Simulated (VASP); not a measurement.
# NbRh (P4/mmm) in VASP: further runs, part 2 of 2

VASP 6.6.1. Earlier steps stand in the parts before.

### Step 4. Electric field gradients, PBEsol (volume scaled by 1.06)

Input file INCAR:

```
ALGO = Normal
EDIFF = 1E-8
ENCUT = 520
GGA = PS
ISIF = 2
ISMEAR = -1
LASPH = T
LCHARG = F
LEFG = T
LREAL = F
LWAVE = F
NBANDS = 21
NELM = 80
PREC = Accurate
SIGMA = 0.05
```

Input file KPOINTS:

```
k-points
0
Gamma
  14 14 11
```

Input file POSCAR:

```
NbRh
1.0
    2.8977396413      0.0000000000      0.0000000000
    0.0000000000      2.8977396413      0.0000000000
    0.0000000000      0.0000000000      3.8837052406
Nb Rh
1 1
Direct
    0.0000000000      0.0000000000      0.0000000000
    0.5000000000      0.5000000000      0.5000000000
```

Potentials or basis: VASP PAW PBE potentials, release 64 (Nb_sv, Rh_pv).

The run is started by

```console
$ cat potpaw_PBE.64/Nb_sv/POTCAR potpaw_PBE.64/Rh_pv/POTCAR > POTCAR
$ mpirun -np 1 vasp_std > vasp.out
```

OUTCAR:

```text
EDIFF = 1E-8
   ENCUT = 520
   GGA = PS
   ISIF = 2
   ISMEAR = -1
   LASPH = T
   LREAL = F
   NELM = 80
   PREC = Accurate

 ion  position               nearest neighbor table
   1  0.000  0.000  0.000-   2 2.82   2 2.82   2 2.82   2 2.82   2 2.82   2 2.82   2 2.82   2 2.82

   2  0.500  0.500  0.500-   1 2.82   1 2.82   1 2.82   1 2.82   1 2.82   1 2.82   1 2.82   1 2.82

  LATTYP: Found a simple tetragonal cell.
 ALAT       =     2.8977396413
 C/A-ratio  =     1.3402533427

  Lattice vectors:

 A1 = (   2.8977396413,   0.0000000000,   0.0000000000)
 A2 = (   0.0000000000,   2.8977396413,   0.0000000000)
[... 789 lines left out ...]
  free  energy   TOTEN  =       -19.8661718438 eV

  energy  without entropy=      -19.8513157785  energy(sigma->0) =      -19.85874381

 Electric field gradients (V/A^2)
---------------------------------------------------------------------
 ion       V_xx      V_yy      V_zz      V_xy      V_xz      V_yz
---------------------------------------------------------------------
   1       6.121     6.121   -12.242     0.000    -0.000     0.000
   2     -11.270   -11.270    22.539    -0.000     0.000    -0.000
---------------------------------------------------------------------

 Electric field gradients after diagonalization (V/A^2)
 (convention: |V_zz| > |V_xx| > |V_yy|)
----------------------------------------------------------------------
 ion       V_xx      V_yy      V_zz     asymmetry (V_yy - V_xx)/ V_zz
----------------------------------------------------------------------
   1       6.121     6.121   -12.242       0.000
   2     -11.270   -11.270    22.539       0.000
----------------------------------------------------------------------

           NMR quadrupolar parameters

 Cq : quadrupolar parameter    Cq=e*Q*V_zz/h
 eta: asymmetry parameters     (V_yy - V_xx)/ V_zz
 Q  : nuclear electric quadrupole moment in mb (millibarn)
----------------------------------------------------------------------
 ion       Cq(MHz)       eta       Q (mb)
----------------------------------------------------------------------
   1      -0.030       0.000       1.000
   2       0.055       0.000       1.000
----------------------------------------------------------------------
```

OSZICAR:

```text
N       E                     dE             d eps       ncg     rms          rms(c)
DAV:   1     0.310810124979E+03    0.31081E+03   -0.16894E+04  9088   0.146E+03
DAV:   2    -0.971998314879E+01   -0.32053E+03   -0.31251E+03  9732   0.506E+02
DAV:   3    -0.206241327757E+02   -0.10904E+02   -0.10449E+02 13471   0.884E+01
DAV:   4    -0.211410089635E+02   -0.51688E+00   -0.51321E+00 13122   0.150E+01
DAV:   5    -0.211569688177E+02   -0.15960E-01   -0.15955E-01 13222   0.240E+00    0.106E+01
DAV:   6    -0.199889941314E+02    0.11680E+01   -0.25354E+00 12577   0.150E+01    0.296E+00
DAV:   7    -0.199449163315E+02    0.44078E-01   -0.93869E-01 14444   0.662E+00    0.264E+00
DAV:   8    -0.198657697756E+02    0.79147E-01   -0.37400E-01 10585   0.411E+00    0.105E+00
DAV:   9    -0.198662194367E+02   -0.44966E-03   -0.20519E-02 10882   0.143E+00    0.941E-02
DAV:  10    -0.198661455942E+02    0.73843E-04   -0.12126E-03 12903   0.312E-01    0.447E-02
DAV:  11    -0.198661723985E+02   -0.26804E-04   -0.74164E-05 13582   0.766E-02    0.132E-02
DAV:  12    -0.198661724197E+02   -0.21218E-07   -0.81992E-06 13272   0.196E-02    0.684E-03
DAV:  13    -0.198661721954E+02    0.22434E-06   -0.80394E-07 11992   0.104E-02    0.153E-03
DAV:  14    -0.198661718113E+02    0.38406E-06   -0.49726E-08 11385   0.229E-03    0.352E-04
DAV:  15    -0.198661718423E+02   -0.30930E-07   -0.54205E-09  7560   0.699E-04    0.859E-05
DAV:  16    -0.198661718438E+02   -0.15334E-08   -0.15298E-09  5976   0.314E-04
   1 F= -.19866172E+02 E0= -.19858744E+02  d E =-.148561E-01
```

stdout:

```text
POSCAR found type information on POSCAR NbRh
 POSCAR found :  2 types and       2 ions
 scaLAPACK will be used
 -----------------------------------------------------------------------------
|                                                                             |
|                                                                             |
|     You enforced a specific xc type in the INCAR file but a different       |
|     I HOPE YOU KNOW WHAT YOU ARE DOING!                                     |
|                                                                             |
 -----------------------------------------------------------------------------

 LDA part: xc-table for (Slater+PW92), standard interpolation
 POSCAR, INCAR and KPOINTS ok, starting setup
 FFT: planning ... GRIDC
 FFT: planning ... GRID_SOFT
 FFT: planning ... GRID
 WAVECAR not read
 entering main loop
ion   1

ion   2
```

Wall time 84 s (1 thread of Intel Xeon Platinum 8488C (Sapphire Rapids), shared host); peak memory 0.26 GiB.

Results:

```
Free energy            : -19.8662 eV
Pressure               : -13.2 GPa
Band gap on the k mesh : zero (band 14 reaches 14.19 eV, above the bottom of band 15 at 9.83 eV)
```

Levels at points of the mesh, in eV from the Fermi level:
| k point | band 11 | band 12 | band 13 | band 14 | band 15 | band 16 | band 17 | band 18 |
| --- | --- | --- | --- | --- | --- | --- | --- | --- |
| (0.00, 0.00, 0.00) | -2.10 | -2.10 | -0.85 | -0.65 | 1.10 | 3.85 | 3.85 | 4.08 |
| (0.50, 0.00, 0.00) | -2.91 | -1.67 | -1.47 | -1.31 | -1.21 | 1.19 | 2.31 | 2.64 |
| (0.50, 0.50, 0.00) | -4.55 | 0.46 | 1.26 | 3.12 | 3.12 | 3.41 | 3.41 | 3.56 |

Electric field gradients, principal values (V/Å²):
```
atom    least   middle  greatest (by size)
1 Nb    6.121    6.121             -12.242
2 Rh  -11.270  -11.270              22.539
```

Caveat: without QUAD_EFG the Cq values of the log hold for a quadrupole moment of 1 mb, not for the nuclei; the PAW data sets were made with another functional, which shifts forces and pressure a little.
